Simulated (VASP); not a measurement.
# Rh3Pb (I4/mmm) in VASP: single point with PBEsol

Aim: the single point of Rh3Pb with PBEsol.

Everything below comes from runs of VASP 6.6.1. Logs are shortened: lines on timing, memory, paths and dates and some standing lists are left out, and cuts for length are marked.

### Step 1. The cell of the first run

Symmetry: I4/mmm, No. 139, tetragonal system. Conventional cell: a = 4.091 Å, b = 4.091 Å, c = 7.749 Å, α = 90.00°, β = 90.00°, γ = 90.00°. Within 3.7 Å of Rh (site symmetry -4m2) lie 8 Rh at 2.82 to 2.89 Å and 4 Pb at 2.82 Å. Within 3.7 Å of Rh (site symmetry 4/mmm) lie 8 Rh at 2.82 Å and 4 Pb at 2.89 Å. Pb (site symmetry 4/mmm) has 12 Rh at 2.82 to 2.89 Å within 3.7 Å.

### Step 2. Single point, PBEsol

Input file INCAR:

```
PREC = Accurate
ENCUT = 520
EDIFF = 1E-6
ISMEAR = 0
SIGMA = 0.1
LREAL = F
LASPH = T
NELM = 100
ALGO = Normal
ISIF = 2
LWAVE = F
LCHARG = F
GGA = PS
NBANDS = 38
```

Input file KPOINTS:

```
regular mesh
0
Gamma
  14 14 14
```

Input file POSCAR:

```
Rh3Pb
1.0
   -2.0452713617      2.0452713617      3.8743301765
    2.0452713617     -2.0452713617      3.8743301765
    2.0452713617      2.0452713617     -3.8743301765
Rh Pb
3 1
Direct
    0.7500000000      0.2500000000      0.5000000000
    0.2500000000      0.7500000000      0.5000000000
    0.5000000000      0.5000000000      0.0000000000
    0.0000000000      0.0000000000      0.0000000000
```

Potentials or basis: VASP PAW PBE potentials, release 64 (Rh_pv, Pb_d).

Launch:

```
$ cat potpaw_PBE.64/Rh_pv/POTCAR potpaw_PBE.64/Pb_d/POTCAR > POTCAR
$ mpirun -np 1 vasp_std > vasp.out
```

OUTCAR:

```text
PREC = Accurate
   ENCUT = 520
   EDIFF = 1E-6
   ISMEAR = 0
   LREAL = F
   LASPH = T
   NELM = 100
   ISIF = 2
   GGA = PS

 ion  position               nearest neighbor table
   1  0.750  0.250  0.500-   3 2.82   4 2.82   3 2.82   4 2.82   3 2.82   4 2.82   3 2.82   4 2.82
                             2 2.89   2 2.89   2 2.89   2 2.89
   2  0.250  0.750  0.500-   3 2.82   4 2.82   3 2.82   4 2.82   4 2.82   3 2.82   4 2.82   3 2.82
                             1 2.89   1 2.89   1 2.89   1 2.89
   3  0.500  0.500  0.000-   1 2.82   2 2.82   1 2.82   2 2.82   2 2.82   1 2.82   2 2.82   1 2.82
                             4 2.89   4 2.89   4 2.89   4 2.89
   4  0.000  0.000  0.000-   1 2.82   2 2.82   1 2.82   2 2.82   1 2.82   2 2.82   1 2.82   2 2.82
                             3 2.89   3 2.89   3 2.89   3 2.89

  LATTYP: Found a body centered tetragonal cell.
 ALAT       =     4.0905427234
 C/A-ratio  =     1.8942866209

  Lattice vectors:

 A1 = (  -2.0452713617,   2.0452713617,   3.8743301765)
 A2 = (   2.0452713617,  -2.0452713617,   3.8743301765)
 A3 = (   2.0452713617,   2.0452713617,  -3.8743301765)

Analysis of symmetry for initial positions (statically):
=====================================================================
 Subroutine PRICEL returns:
 Original cell was already a primitive cell.

 Routine SETGRP: Setting up the symmetry group for a
 body centered tetragonal supercell.

 Subroutine GETGRP returns: Found 16 space group operations
 (whereof 16 operations were pure point group operations)
 out of a pool of 16 trial point group operations.

The static configuration has the point symmetry D_4h.

Analysis of symmetry for dynamics (positions and initial velocities):
=====================================================================
 Subroutine PRICEL returns:
 Original cell was already a primitive cell.

 Routine SETGRP: Setting up the symmetry group for a
 body centered tetragonal supercell.

 Subroutine GETGRP returns: Found 16 space group operations
 (whereof 16 operations were pure point group operations)
 out of a pool of 16 trial point group operations.

The dynamic configuration has the point symmetry D_4h.

 Subroutine INISYM returns: Found 16 space group operations
 (whereof 16 operations are pure point group operations),
 and found     1 'primitive' translations

----------------------------------------------------------------------------------------

                                     Primitive cell

  volume of cell :      64.8274

  direct lattice vectors                    reciprocal lattice vectors
    -2.045271362  2.045271362  3.874330177     0.000000000  0.244466338  0.129054566
     2.045271362 -2.045271362  3.874330177     0.244466338  0.000000000  0.129054566
     2.045271362  2.045271362 -3.874330177     0.244466338  0.244466338  0.000000000

  length of vectors
     4.834946143  4.834946143  4.834946143     0.276439634  0.276439634  0.345727611

  position of ions in fractional coordinates (direct lattice)
     0.750000000  0.250000000  0.500000000
     0.250000000  0.750000000  0.500000000
     0.500000000  0.500000000  0.000000000
     0.000000000  0.000000000  0.000000000

  ion indices of the primitive-cell ions
   primitive index   ion index
                 1           1
                 2           2
                 3           3
                 4           4

----------------------------------------------------------------------------------------

 KPOINTS: regular mesh

Automatic generation of k-mesh.
 Grid dimensions read from file:
 generate k-points for:   14   14   14

 Generating k-lattice:

  Cartesian coordinates                     Fractional coordinates (reciprocal lattice)
     0.000000000  0.017461881  0.009218183     0.071428571 -0.000000000  0.000000000
     0.017461881  0.000000000  0.009218183    -0.000000000  0.071428571  0.000000000
     0.017461881  0.017461881  0.000000000     0.000000000  0.000000000  0.071428571

  Length of vectors
     0.019745688  0.019745688  0.024694829

  Shift w.r.t. Gamma in fractional coordinates (k-lattice)
     0.000000000  0.000000000  0.000000000

 Subroutine IBZKPT returns following result:
 ===========================================

 Found    244 irreducible k-points:

 Following reciprocal coordinates:
            Coordinates               Weight
  0.000000  0.000000  0.000000      1.000000
  0.071429  0.000000 -0.000000      8.000000
  0.142857  0.000000  0.000000      8.000000
  0.214286  0.000000 -0.000000      8.000000
  0.285714  0.000000 -0.000000      8.000000
  0.357143  0.000000  0.000000      8.000000
[... 16 lines left out ...]
  0.214286  0.142857 -0.000000     16.000000
  0.285714  0.142857 -0.000000     16.000000
 [... further k-points ...]
   k-points           NKPTS =    244   k-points in BZ     NKDIM =    244   number of bands    NBANDS=     38
   number of dos      NEDOS =    301   number of ions     NIONS =      4
   total plane-waves  NPLWV =  46656
   dimension x,y,z NGX =    36 NGY =   36 NGZ =   36
   dimension x,y,z NGXF=    72 NGYF=   72 NGZF=   72
   ions per type =               3   1
   NGX,Y,Z   is equivalent  to a cutoff of  12.38, 12.38, 12.38 a.u.
   NGXF,Y,Z  is equivalent  to a cutoff of  24.76, 24.76, 24.76 a.u.
 SYSTEM =  unknown system
   PREC   = accura    normal or accurate (medium, high low for compatibility)
   ISTART =      0    job   : 0-new  1-cont  2-samecut
   ICHARG =      2    charge: 1-file 2-atom 10-const
   ISPIN  =      1    spin polarized calculation?
   LNONCOLLINEAR =      F non collinear calculations
   LSORBIT =      F    spin-orbit coupling
   LASPH  =      T    aspherical Exc in radial PAW
   ENCUT  =  520.0 eV  38.22 Ry    6.18 a.u.   8.99  8.99  8.99*2*pi/ulx,y,z
   NELM   =    100;   NELMIN=  2; NELMDL= -5     # of ELM steps
   EDIFF  = 0.1E-05   stopping-criterion for ELM
   LREAL  =      F    real-space projection
[... 7 lines left out ...]
   TEBEG  =    0.0;   TEEND  =   0.0 temperature during run
   PSTRESS=    0.0 pullay stress
   NELECT =      59.0000    total number of electrons
   NUPDOWN=      -1.0000    fix difference up-down
   EMIN   =  10.00;   EMAX   =-10.00  energy-range for DOS
   EFERMI =   0.00;   METHOD = LEGACY
   ISMEAR =     0;   SIGMA  =   0.10  broadening in eV -4-tet -1-fermi 0-gaus
   EFERMI_NEDOS =   21; number of points for ismear=-14 and -15
   IALGO  =     38    algorithm
   IMIX   =      4    mixing-type and parameters
     AMIX     =   0.40;   BMIX     =  1.00
     AMIX_MAG =   1.60;   BMIX_MAG =  1.00
  volume/ion in A,a.u.               =      16.21       109.37
  Fermi-wavevector in a.u.,A,eV,Ry     =   1.586497  2.998045 34.245506  2.516974
  Thomas-Fermi vector in A             =   2.685799
   LORBIT       =      0    0 simple, 1 ext, 2 COOP (PROOUT), +10 PAW based schemes
   GGA     = PS    functional components
   LHFCALC =     F    Hartree Fock is set to
   AEXX    =    0.0000 exact exchange contribution
   IVDW    =     0    specifies the selected vdW correction
   LEPSILON=     F    determine dielectric tensor
   LRPA    =     F    only Hartree local field effects (RPA)
 non-spin polarized calculation
 Gauss-broadening in eV      SIGMA  =   0.10
  energy-cutoff  :      520.00
  volume of cell :       64.83
 maximum number of plane-waves:      1774
   NGX = 17   NGY = 17   NGZ = 17

 number of electron      59.0000000 magnetization

 Free energy of the ion-electron system (eV)
  ---------------------------------------------------
  ext. energy  EPLUGINS =         0.00000000
  ---------------------------------------------------
  free energy    TOTEN  =       -28.03689010 eV

  energy without entropy =      -28.00374259  energy(sigma->0) =      -28.02031635

 E-fermi :  10.7784     XC(G=0): -13.3026

 val. band max:       10.7776196548   @ k =  -0.2143  -0.4286   0.0714
 cond. band min:      10.7792840750   @ k =  -0.2857  -0.4286   0.0714
 fundamental gap:      0.0016644202
 Fermi energy:        10.7783521195

 k-point     1 :       0.0000    0.0000    0.0000
  band No.  band energies     occupation
      1     -35.4282      2.00000
      2     -35.3580      2.00000
      3     -35.3580      2.00000
      4     -35.3011      2.00000
      5     -35.3011      2.00000
      6     -35.2599      2.00000
[... 30 lines left out ...]
     37      18.8746      0.00000
     38      19.2036      0.00000

 k-point     2 :       0.0714    0.0000   -0.0000
  band No.  band energies     occupation
      1     -35.4282      2.00000
      2     -35.3577      2.00000
      3     -35.3562      2.00000
      4     -35.3051      2.00000
      5     -35.3000      2.00000
      6     -35.2540      2.00000
[... 30 lines left out ...]
     37      18.9118      0.00000
     38      19.4374      0.00000

 k-point     3 :       0.1429    0.0000    0.0000
  band No.  band energies     occupation
      1     -35.4271      2.00000
      2     -35.3568      2.00000
      3     -35.3539      2.00000
      4     -35.3097      2.00000
      5     -35.2969      2.00000
      6     -35.2424      2.00000
[... 30 lines left out ...]
     37      19.0217      0.00000
     38      19.4697      0.00000

 k-point     4 :       0.2143    0.0000   -0.0000
  band No.  band energies     occupation
      1     -35.4235      2.00000
      2     -35.3562      2.00000
      3     -35.3556      2.00000
      4     -35.3062      2.00000
      5     -35.2921      2.00000
      6     -35.2324      2.00000
[... 30 lines left out ...]
     37      19.1644      0.00000
     38      19.5162      0.00000
[... 703 lines left out ...]
      4     -35.2995      2.00000
      5     -35.2782      2.00000
      6     -35.2289      2.00000
[... 30 lines left out ...]
     37      19.1620      0.00000
     38      19.6660      0.00000

 k-point    23 :       0.2143    0.1429   -0.0000
  band No.  band energies     occupation
      1     -35.4218      2.00000
      2     -35.3770      2.00000
      3     -35.3563      2.00000
      4     -35.2905      2.00000
      5     -35.2708      2.00000
      6     -35.2226      2.00000
[... 30 lines left out ...]
     37      18.9675      0.00000
     38      20.3721      0.00000

 k-point    24 :       0.2857    0.1429   -0.0000
  band No.  band energies     occupation
      1     -35.4181      2.00000
      2     -35.3814      2.00000
      3     -35.3548      2.00000
      4     -35.2796      2.00000
      5     -35.2712      2.00000
      6     -35.2342      2.00000
[... 30 lines left out ...]
     37      19.0852      0.00000
     38      21.2811      0.00000

 [... further k-points ...]

------------------------ aborting loop because EDIFF is reached ----------------------------------------

  FORCE on cell =-STRESS in cart. coord.  units (eV):
  Direction    XX          YY          ZZ          XY          YZ          ZX
  --------------------------------------------------------------------------------------
  -------------------------------------------------------------------------------------
  Total       -3.3870799     -3.3870799     -3.3296866      0.0000000      0.0000000      0.0000000
  in kB      -83.7100349    -83.7100349    -82.2915872      0.0000000      0.0000000      0.0000000
  external PRESSURE =     -83.2372190 kB  Pullay stress =       0.0000000 kB

 VOLUME and BASIS-vectors are now :
 -----------------------------------------------------------------------------
  energy-cutoff  :      520.00
  volume of cell :       64.83
      direct lattice vectors                 reciprocal lattice vectors
    -2.045271362  2.045271362  3.874330177     0.000000000  0.244466338  0.129054566
     2.045271362 -2.045271362  3.874330177     0.244466338  0.000000000  0.129054566
     2.045271362  2.045271362 -3.874330177     0.244466338  0.244466338  0.000000000

 POSITION                                       TOTAL-FORCE (eV/Angst)
 -----------------------------------------------------------------------------------
     -0.00000      2.04527      1.93717        -0.000000      0.000000      0.000000
      2.04527     -0.00000      1.93717         0.000000     -0.000000     -0.000000
      0.00000      0.00000      3.87433         0.000000     -0.000000      0.000000
      0.00000      0.00000      0.00000         0.000000     -0.000000      0.000000
 -----------------------------------------------------------------------------------
    total drift:                               -0.000000      0.000000      0.000000

  FREE ENERGIE OF THE ION-ELECTRON SYSTEM (eV)
  ---------------------------------------------------
  free  energy   TOTEN  =       -28.0368901045 eV

  energy  without entropy=      -28.0037425929  energy(sigma->0) =      -28.02031635
```

Wall time 5.7 min (1 thread of Intel Xeon Platinum 8488C (Sapphire Rapids), shared host); peak memory 0.57 GiB.

Results:

```yaml
Free_energy: -28.0369 eV
Pressure: -8.3 GPa
Band_gap_on_the_k_mesh: zero (an odd number of electrons rules out a gap without spin polarisation)
```

Caveat: the cell stands under tension; the PAW data sets were made with another functional, which shifts forces and pressure a little; spin-orbit coupling is left out, which moves the levels of the heavy elements.
